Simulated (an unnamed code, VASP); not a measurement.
## Cross-check of AlN between VASP and the unnamed code

Wanted: the spread between two codes on one cell, functional and k mesh. The cell is taken from a series of runs on this material, whose earlier steps may have relaxed, scaled, displaced or heated it; both programs get it as it stands.

Main program and level: unnamed code; plane waves, with VASP 6.6.1 beside it; PBE.

## Step 1: Starting point

It takes space group I-4m2 (No. 119, tetragonal). Conventional cell: a = 3.083 Å, b = 3.083 Å, c = 4.535 Å, α = 90.00°, β = 90.00°, γ = 90.00°. N has 4 Al at 1.91 Å nearest. Nearest to Al lie 4 N at 1.91 Å. Farther neighbours and most contacts between anions are not listed.

Coordinates:

```cif
data_structure
_symmetry_space_group_name_H-M 'P 1'
_symmetry_Int_Tables_number 1
_cell_length_a 3.1451
_cell_length_b 3.1451
_cell_length_c 3.0826
_cell_angle_alpha 60.656
_cell_angle_beta 60.656
_cell_angle_gamma 58.688
_cell_volume 21.54
loop_
_atom_site_label
_atom_site_type_symbol
_atom_site_fract_x
_atom_site_fract_y
_atom_site_fract_z
_atom_site_occupancy
N1 N 0.25000 0.25000 0.25000 1
Al2 Al 0.00000 0.00000 0.00000 1
```

## Step 2: VASP: zone-centre phonons, PBE, pair 1

Second derivatives magnify differences that forces hide, and they need a tight electronic threshold.

Lines of VASP's logs that name or quote its potential files are left out.

Input file INCAR:

```
SYSTEM = AlN
PREC = Accurate
ENCUT = 600
EDIFF = 1E-08
NELM = 120
ISMEAR = 0
SIGMA = 0.01
LREAL = .FALSE.
ALGO = Normal
GGA = PE
NBANDS = 10
LORBIT = 11
LWAVE = .FALSE.
LCHARG = .FALSE.
ISIF = 2
IBRION = 8
LEPSILON = .TRUE.
LASPH = .TRUE.
GGA_COMPAT = .FALSE.
EFERMI = MIDGAP
KPAR = 2
```

Input file POSCAR:

```
AlN
1.0
    0.0000000000      2.1796934477      2.2672959721
    2.1796934477      0.0000000000      2.2672959721
    2.1796934477      2.1796934477      0.0000000000
N Al
1 1
Direct
    0.2500000000      0.2500000000      0.2500000000
    1.0000000000      1.0000000000      1.0000000000
```

Input file KPOINTS:

```
Automatic mesh
0
Gamma
12 12 12
0 0 0
```

The projector-augmented-wave data sets are N and Al (PBE family, release 64).

On the command line:

```bash
$ mpirun -np 2 vasp_std
```

Numbers of over 12 decimals in the logs are rounded to 6 here.

What it wrote:

```text
[banner, memory and clock lines left out]
running    2 mpi-ranks, on    1 nodes
 distrk:  each k-point on    1 cores,    2 groups
 distr:  one band on    1 cores,    1 groups

 POSCAR found type information on POSCAR N Al
 POSCAR found :  2 types and       2 ions
 LDA part: xc-table for (Slater+PW92), standard interpolation
 POSCAR, INCAR and KPOINTS ok, starting setup
 FFT: planning ... GRIDC
 FFT: planning ... GRID_SOFT
 FFT: planning ... GRID
 WAVECAR not read
 entering main loop
       N       E                     dE             d eps       ncg     rms          rms(c)
DAV:   1     0.149182390658E+02    0.14918E+02   -0.41760E+03  3308   0.751E+02
DAV:   2    -0.159803788619E+02   -0.30899E+02   -0.29456E+02  3944   0.158E+02
DAV:   3    -0.171486610143E+02   -0.11683E+01   -0.11666E+01  3902   0.308E+01
DAV:   4    -0.171547034259E+02   -0.60424E-02   -0.60420E-02  3718   0.229E+00
DAV:   5    -0.171547767842E+02   -0.73358E-04   -0.73358E-04  3790   0.246E-01    0.846E+00
DAV:   6    -0.148475803614E+02    0.23072E+01   -0.12457E+01  3952   0.198E+01    0.281E+00
DAV:   7    -0.148438750470E+02    0.37053E-02   -0.13422E-01  3570   0.317E+00    0.197E+00
DAV:   8    -0.148384258940E+02    0.54492E-02   -0.25913E-02  3432   0.182E+00    0.530E-01
DAV:   9    -0.148373817925E+02    0.10441E-02   -0.26831E-03  3762   0.363E-01    0.224E-01
DAV:  10    -0.148374444946E+02   -0.62702E-04   -0.50368E-04  3604   0.155E-01    0.252E-02
DAV:  11    -0.148374467714E+02   -0.22768E-05   -0.21732E-05  3734   0.320E-02    0.145E-02
DAV:  12    -0.148374468119E+02   -0.40491E-07   -0.96616E-07  3606   0.864E-03    0.162E-03
DAV:  13    -0.148374468126E+02   -0.75295E-09   -0.16844E-07  3756   0.246E-03    0.994E-04
DAV:  14    -0.148374468222E+02   -0.95496E-08   -0.16122E-08  2146   0.973E-04
   1 F= -.14837447E+02 E0= -.14837447E+02  d E =0.000000E+00
 Linear response reoptimize wavefunctions to high precision
DAV:   1    -0.148374468237E+02   -0.14895E-08   -0.27664E-09  3494   0.392E-04
DAV:   2    -0.148374468237E+02   -0.35243E-11   -0.20269E-11  1816   0.467E-05
 Linear response G [H, r] |phi>, progress :
  Direction:   1
       N       E                     dE             d eps       ncg     rms
RMM:   1    -0.333987781694E+02   -0.33399E+02    0.16874E+01  7985   0.525E+01
RMM:   2    -0.302872193628E+02    0.31116E+01   -0.11741E+00  5284   0.105E+01
RMM:   3    -0.303039522203E+02   -0.16733E-01   -0.83351E-03  5361   0.106E+00
RMM:   4    -0.303049625310E+02   -0.10103E-02    0.68623E-05  5593   0.134E-01
RMM:   5    -0.303049959858E+02   -0.33455E-04    0.19440E-07  5712   0.206E-02
RMM:   6    -0.303049959909E+02   -0.50959E-08    0.71394E-06  5920   0.332E-03
RMM:   7    -0.303049966505E+02   -0.65960E-06    0.45882E-07  5886   0.784E-04
RMM:   8    -0.303049967437E+02   -0.93139E-07   -0.97907E-07  5433   0.336E-04
RMM:   9    -0.303049967559E+02   -0.12239E-07   -0.14016E-07  4359   0.275E-04
RMM:  10    -0.303049967544E+02    0.15127E-08   -0.82037E-07  3917   0.274E-04
RMM:  11    -0.303049967512E+02    0.32186E-08   -0.20185E-06  3476   0.275E-04
RMM:  12    -0.303049967434E+02    0.77470E-08   -0.58142E-06  2922   0.275E-04
 Linear response G [H, r] |phi>, progress :
  Direction:   2
       N       E                     dE             d eps       ncg     rms
RMM:   1    -0.294060511318E+02   -0.29406E+02    0.43618E+01  7899   0.512E+01
RMM:   2    -0.280210054086E+02    0.13850E+01   -0.10774E+00  5244   0.994E+00
RMM:   3    -0.280375693332E+02   -0.16564E-01   -0.76851E-03  5351   0.101E+00
RMM:   4    -0.280385499140E+02   -0.98058E-03    0.71651E-05  5577   0.128E-01
RMM:   5    -0.280385820878E+02   -0.32174E-04   -0.51740E-07  5720   0.194E-02
RMM:   6    -0.280385819463E+02    0.14147E-06    0.73613E-06  5946   0.319E-03
RMM:   7    -0.280385825976E+02   -0.65131E-06    0.10324E-06  5866   0.768E-04
RMM:   8    -0.280385826973E+02   -0.99686E-07    0.26992E-07  5357   0.342E-04
RMM:   9    -0.280385827090E+02   -0.11695E-07   -0.53861E-07  4314   0.285E-04
RMM:  10    -0.280385827265E+02   -0.17547E-07   -0.63406E-07  4004   0.284E-04
RMM:  11    -0.280385827350E+02   -0.84918E-08   -0.52742E-07  3463   0.284E-04
RMM:  12    -0.280385827421E+02   -0.70144E-08   -0.51519E-06  2989   0.285E-04
 Linear response G [H, r] |phi>, progress :
  Direction:   3
       N       E                     dE             d eps       ncg     rms
RMM:   1    -0.313889018748E+02   -0.31389E+02    0.28842E+01  7807   0.515E+01
RMM:   2    -0.291417673849E+02    0.22471E+01   -0.11556E+00  5231   0.100E+01
RMM:   3    -0.291541915615E+02   -0.12424E-01   -0.14764E-02  5342   0.103E+00
RMM:   4    -0.291545135505E+02   -0.32199E-03   -0.21822E-04  5522   0.131E-01
RMM:   5    -0.291545179503E+02   -0.43998E-05   -0.50807E-06  5599   0.201E-02
RMM:   6    -0.291545181398E+02   -0.18948E-06   -0.13986E-07  5829   0.329E-03
RMM:   7    -0.291545181554E+02   -0.15581E-07    0.64274E-08  5732   0.796E-04
[...]
RMM:   1    -0.194916193770E+00   -0.19492E+00   -0.67820E-01  7344   0.218E+00
RMM:   2    -0.200012058837E+00   -0.50959E-02   -0.18442E-03  5295   0.309E-01
RMM:   3    -0.200031946278E+00   -0.19887E-04   -0.25588E-05  5371   0.319E-02
RMM:   4    -0.200032413077E+00   -0.46680E-06   -0.49891E-07  5562   0.442E-03
[...]
RMM:   9    -0.239977480886E+00   -0.55268E-06   -0.11982E-09 15252   0.277E-04    0.165E-05
RMM:  10    -0.239977586962E+00   -0.10608E-06    0.10743E-09 10829   0.400E-05    0.533E-06
 change of polarisation eV/A/(eV/A) component  2 :     0.049     0.435     0.005
 dielectric tensor                  component  2 :     0.410     4.654     0.044
 Linear response to external field, progress :
  Direction:   3
       N       E                     dE             d eps       ncg     rms          rms(c)
RMM:   1    -0.220604784410E+00   -0.22060E+00   -0.79648E-01 12485   0.229E+00
RMM:   2    -0.225685238975E+00   -0.50805E-02   -0.19784E-03  9077   0.318E-01    0.709E-01
RMM:   3    -0.222447932933E+00    0.32373E-02   -0.31450E-03  8796   0.381E-01    0.431E-01
RMM:   4    -0.236483085237E+00   -0.14035E-01   -0.51151E-03  9190   0.495E-01    0.640E-02
RMM:   5    -0.238945845256E+00   -0.24628E-02   -0.97445E-05  9211   0.805E-02    0.111E-02
RMM:   6    -0.239118910966E+00   -0.17307E-03   -0.15351E-06  9543   0.105E-02    0.478E-03
RMM:   7    -0.239258162715E+00   -0.13925E-03   -0.59790E-07  9296   0.657E-03    0.354E-04
RMM:   8    -0.239257468277E+00    0.69444E-06   -0.36284E-09  9706   0.500E-04    0.125E-04
RMM:   9    -0.239258076653E+00   -0.60838E-06   -0.12007E-09  8948   0.287E-04    0.124E-05
RMM:  10    -0.239258215731E+00   -0.13908E-06    0.72497E-10  6352   0.387E-05    0.517E-06
 change of polarisation eV/A/(eV/A) component  3 :     0.104     0.021     0.433
 dielectric tensor                  component  3 :     0.870     0.180     4.641
 Linear response DOF=           4
 Linear response progress:
  Degree of freedom:   1/  4
       N       E                     dE             d eps       ncg     rms          rms(c)
RMM:   1    -0.233540388860E+00   -0.23354E+00    0.21887E-01 19025   0.330E+00
RMM:   2    -0.234676353475E+00   -0.11360E-02   -0.23199E-03 14625   0.457E-01    0.168E-01
RMM:   3    -0.235700639638E+00   -0.10243E-02   -0.61595E-04 14206   0.178E-01    0.843E-02
RMM:   4    -0.237601202295E+00   -0.19006E-02   -0.53203E-04 14007   0.163E-01    0.233E-02
RMM:   5    -0.237641072554E+00   -0.39870E-04   -0.17500E-05 15869   0.389E-02    0.263E-03
RMM:   6    -0.237656220651E+00   -0.15148E-04   -0.19659E-07 16348   0.362E-03    0.108E-03
RMM:   7    -0.237651100078E+00    0.51206E-05   -0.31624E-08 16118   0.155E-03    0.876E-05
RMM:   8    -0.237650110058E+00    0.99002E-06   -0.23365E-09 16565   0.185E-04    0.508E-05
RMM:   9    -0.237650120662E+00   -0.10605E-07   -0.22739E-09 16608   0.896E-05    0.445E-06
RMM:  10    -0.237650136996E+00   -0.16334E-07   -0.22932E-09 17627   0.255E-05    0.247E-06
RMM:  11    -0.237650146089E+00   -0.90929E-08   -0.30001E-09 15071   0.230E-05    0.174E-07
 first order change of Fermi-energy   0.31876E-04
 force on displaced ion       1 direction 1 : -13.033   0.000   0.000
 Born effective charge ion    1 direction 1 :  -2.532   0.000   0.000
 Linear response progress:
  Degree of freedom:   2/  4
       N       E                     dE             d eps       ncg     rms          rms(c)
RMM:   1    -0.233214686336E+00   -0.23321E+00    0.23352E-01 11155   0.330E+00
RMM:   2    -0.234754121382E+00   -0.15394E-02   -0.22535E-03  8606   0.450E-01    0.172E-01
RMM:   3    -0.235742872244E+00   -0.98875E-03   -0.65275E-04  8215   0.182E-01    0.858E-02
RMM:   4    -0.237650177973E+00   -0.19073E-02   -0.57563E-04  8221   0.167E-01    0.232E-02
RMM:   5    -0.237675862527E+00   -0.25685E-04   -0.18429E-05  9225   0.395E-02    0.271E-03
RMM:   6    -0.237691408708E+00   -0.15546E-04   -0.19395E-07  9490   0.366E-03    0.114E-03
RMM:   7    -0.237685969260E+00    0.54394E-05   -0.32407E-08  9313   0.159E-03    0.814E-05
RMM:   8    -0.237685153797E+00    0.81546E-06   -0.17078E-09  9704   0.190E-04    0.490E-05
RMM:   9    -0.237685166136E+00   -0.12339E-07   -0.14894E-09  9616   0.961E-05    0.447E-06
RMM:  10    -0.237685182660E+00   -0.16524E-07   -0.15171E-09 10293   0.281E-05    0.266E-06
RMM:  11    -0.237685192558E+00   -0.98974E-08   -0.17103E-09  8902   0.253E-05    0.183E-07
 first order change of Fermi-energy   0.82309E-03
 force on displaced ion       1 direction 3 :   0.000   0.000 -13.723
 Born effective charge ion    1 direction 3 :   0.000   0.000  -2.563
 Linear response progress:
  Degree of freedom:   3/  4
       N       E                     dE             d eps       ncg     rms          rms(c)
RMM:   1    -0.581752724760E-02   -0.58175E-02   -0.47510E-03 23074   0.698E-01
RMM:   2    -0.516720178981E-02    0.65033E-03   -0.31507E-04 14710   0.159E-01    0.803E-02
RMM:   3    -0.507914195685E-02    0.88060E-04   -0.51231E-05 15334   0.516E-02    0.449E-02
RMM:   4    -0.508241090778E-02   -0.32690E-05   -0.46281E-05 15142   0.517E-02    0.805E-03
RMM:   5    -0.507832100235E-02    0.40899E-05   -0.20002E-06 15526   0.127E-02    0.948E-04
RMM:   6    -0.507637525951E-02    0.19457E-05   -0.55008E-08 15983   0.162E-03    0.462E-04
RMM:   7    -0.507473611335E-02    0.16391E-05   -0.14316E-08 15817   0.797E-04    0.554E-05
RMM:   8    -0.507473392486E-02    0.21885E-08   -0.35515E-10 16210   0.845E-05    0.305E-05
 first order change of Fermi-energy  -0.23769E-05
 force on displaced ion       2 direction 1 : -13.031   0.000   0.000
 Born effective charge ion    2 direction 1 :   2.532   0.000   0.000
 Linear response progress:
  Degree of freedom:   4/  4
       N       E                     dE             d eps       ncg     rms          rms(c)
RMM:   1    -0.590370409442E-02   -0.59037E-02   -0.23746E-03 13352   0.725E-01
RMM:   2    -0.536911625615E-02    0.53459E-03   -0.30414E-04  8685   0.157E-01    0.830E-02
RMM:   3    -0.528206259102E-02    0.87054E-04   -0.56497E-05  9003   0.536E-02    0.461E-02
RMM:   4    -0.529567651443E-02   -0.13614E-04   -0.50996E-05  8851   0.530E-02    0.832E-03
RMM:   5    -0.529349873029E-02    0.21778E-05   -0.20001E-06  9038   0.128E-02    0.947E-04
RMM:   6    -0.529182286788E-02    0.16759E-05   -0.35647E-08  9337   0.159E-03    0.451E-04
RMM:   7    -0.529020932313E-02    0.16135E-05   -0.98302E-09  9211   0.779E-04    0.507E-05
RMM:   8    -0.529021649027E-02   -0.71671E-08   -0.27517E-11  9443   0.815E-05    0.266E-05
 first order change of Fermi-energy   0.59733E-04
 force on displaced ion       2 direction 3 :   0.000   0.000 -13.722
 Born effective charge ion    2 direction 3 :   0.000   0.000   2.563
 Born effective charges drift removed
 Linear response finished
```

Parts of OUTCAR (step 2):

```text
ion  position               nearest neighbor table
   1  0.250  0.250  0.250-   2 1.91   2 1.91   2 1.91   2 1.91
   2  0.000  0.000  0.000-   1 1.91   1 1.91   1 1.91   1 1.91

  LATTYP: Found a body centered tetragonal cell.
 ALAT       =     3.0825520356
 C/A-ratio  =     1.4710512238

 Subroutine GETGRP returns: Found  8 space group operations
 (whereof  8 operations were pure point group operations)

The static configuration has the point symmetry D_2d.

 Found    163 irreducible k-points:

   k-points           NKPTS =    163   k-points in BZ     NKDIM =    163   number of bands    NBANDS=     10

   dimension x,y,z NGX =    28 NGY =   28 NGZ =   28
   dimension x,y,z NGXF=    56 NGYF=   56 NGZF=   56

   ENCUT  =  600.0 eV  44.10 Ry    6.64 a.u.   6.28  6.28  6.16*2*pi/ulx,y,z

   NELECT =       8.0000    total number of electrons

 k-points in reciprocal lattice and weights: Automatic mesh
   0.00000000  0.00000000  0.00000000       0.001
   0.08333333  0.00000000  0.00000000       0.005
   0.16666667  0.00000000  0.00000000       0.005
   0.25000000  0.00000000  0.00000000       0.005
   0.33333333  0.00000000  0.00000000       0.005
   0.41666667 -0.00000000  0.00000000       0.005
   0.50000000  0.00000000  0.00000000       0.002
   0.08333333  0.08333333  0.00000000       0.001
   0.16666667  0.08333333  0.00000000       0.005
[...]
-0.33333333  0.16666667  0.50000000       0.002
  -0.25000000  0.25000000  0.50000000       0.001

 average (electrostatic) potential at core
       1 -60.3011       2 -72.0819

  Total       -0.0400840     -0.0400840     -0.8413012      0.0000000      0.0000000      0.0000000
  in kB       -2.9809325     -2.9809325    -62.5652324      0.0000000      0.0000000      0.0000000
  external PRESSURE =     -22.8423658 kB  Pullay stress =       0.0000000 kB

  energy-cutoff  :      600.00
  volume of cell :       21.54
      direct lattice vectors                 reciprocal lattice vectors
     0.000000000  2.179693448  2.267295972    -0.229390055  0.229390055  0.220527009
     2.179693448  0.000000000  2.267295972     0.229390055 -0.229390055  0.220527009
     2.179693448  2.179693448  0.000000000     0.229390055  0.229390055 -0.220527009

 POSITION                                       TOTAL-FORCE (eV/Angst)
 -----------------------------------------------------------------------------------
      1.08985      1.08985      1.13365         0.000000      0.000000     -0.000000
      0.00000      0.00000      0.00000        -0.000000     -0.000000      0.000000
 -----------------------------------------------------------------------------------
    total drift:                                0.000000      0.000000     -0.000000

 MACROSCOPIC STATIC DIELECTRIC TENSOR (including local field effects in DFT)
 ------------------------------------------------------
           4.654301     0.000000     0.000000
           0.000000     4.654301     0.000000
           0.000000    -0.000000     4.640983
 ------------------------------------------------------

 PIEZOELECTRIC TENSOR (including local field effects)  for field in x, y, z        (C/m^2)
          XX          YY          ZZ          XY          YZ          ZX
  --------------------------------------------------------------------------------
  x     0.00000    -0.00000     0.00000     0.00000    -0.63352     0.00000
  y    -0.00000     0.00000     0.00000     0.00000     0.00000    -0.63352
  z     0.00000     0.00000     0.00000    -0.63245     0.00000     0.00000

 BORN EFFECTIVE CHARGES (including local field effects) (in |e|, cummulative output)
 ---------------------------------------------------------------------------------
 ion    1
    1    -2.53171     0.00000    -0.00000
    2     0.00000    -2.53171    -0.00000
    3     0.00000     0.00000    -2.56289
 ion    2
    1     2.53171     0.00000     0.00000
    2     0.00000     2.53171     0.00000
    3     0.00000     0.00000     2.56289

 Eigenvectors and eigenvalues of the dynamical matrix
 ----------------------------------------------------

   1 f  =   19.074845 THz   119.850786 2PiTHz  636.268343 cm-1    78.887185 meV
             X         Y         Z           dx          dy          dz
      1.089847  1.089847  1.133648     0.000000    0.000000    0.811411
      0.000000  0.000000  0.000000     0.000000    0.000000   -0.584477

   2 f  =   18.588420 THz   116.794485 2PiTHz  620.042938 cm-1    76.875492 meV
             X         Y         Z           dx          dy          dz
      1.089847  1.089847  1.133648    -0.811415    0.000000    0.000000
      0.000000  0.000000  0.000000     0.584471   -0.000000    0.000000

   3 f  =   18.588420 THz   116.794485 2PiTHz  620.042938 cm-1    76.875492 meV
             X         Y         Z           dx          dy          dz
      1.089847  1.089847  1.133648     0.000000    0.811415    0.000000
      0.000000  0.000000  0.000000    -0.000000   -0.584471    0.000000

   4 f/i=    0.000501 THz     0.003145 2PiTHz    0.016695 cm-1     0.002070 meV
             X         Y         Z           dx          dy          dz
      1.089847  1.089847  1.133648     0.000000    0.000000   -0.584477
      0.000000  0.000000  0.000000     0.000000    0.000000   -0.811411

   5 f/i=    0.000623 THz     0.003914 2PiTHz    0.020780 cm-1     0.002576 meV
             X         Y         Z           dx          dy          dz
      1.089847  1.089847  1.133648    -0.077729   -0.579279    0.000000
      0.000000  0.000000  0.000000    -0.107910   -0.804207    0.000000

   6 f/i=    0.000623 THz     0.003914 2PiTHz    0.020780 cm-1     0.002576 meV
             X         Y         Z           dx          dy          dz
      1.089847  1.089847  1.133648    -0.579279    0.077729    0.000000
      0.000000  0.000000  0.000000    -0.804207    0.107910    0.000000

 MACROSCOPIC STATIC DIELECTRIC TENSOR IONIC CONTRIBUTION
 ------------------------------------------------------
           4.131112     0.000000    -0.000000
           0.000000     4.131112    -0.000000
          -0.000000    -0.000000     4.020313
 ------------------------------------------------------

 ELASTIC MODULI CONTR FROM IONIC RELAXATION (kBar)
 Direction    XX          YY          ZZ          XY          YZ          ZX
 --------------------------------------------------------------------------------
 XX           0.0000      0.0000      0.0000      0.0000      0.0000      0.0000
 YY           0.0000      0.0000      0.0000      0.0000      0.0000      0.0000
 ZZ           0.0000      0.0000      0.0000      0.0000      0.0000      0.0000
 XY           0.0000      0.0000      0.0000   -281.9428      0.0000      0.0000
 YZ           0.0000      0.0000      0.0000      0.0000   -301.9108     -0.0000
 ZX           0.0000      0.0000      0.0000      0.0000     -0.0000   -291.7438
 --------------------------------------------------------------------------------

 PIEZOELECTRIC TENSOR IONIC CONTR  for field in x, y, z        (C/m^2)
          XX          YY          ZZ          XY          YZ          ZX
  --------------------------------------------------------------------------------
  x     0.00000     0.00000     0.00000    -0.00000     1.05086     0.00000
  y     0.00000     0.00000     0.00000    -0.00000     0.00000     1.03302
  z     0.00000     0.00000     0.00000     1.00180    -0.00000    -0.00000
```

(Part 1 of 2 ends here.)

[Lines on the potential files, build, host, timing and source positions are cut from VASP's logs without a mark.]

[Logs are printed without paths, hosts, clocks, repeated set-up lines and the standing remarks that a program may print on its own settings, such as how far it seeks lower states.]

[Hosts, paths, dates, database ids (printed as entryN), source tags and the programs' standing remarks are cut or masked in the printed files.]

[VASP runs that did not converge can be left out without a line of their own.]
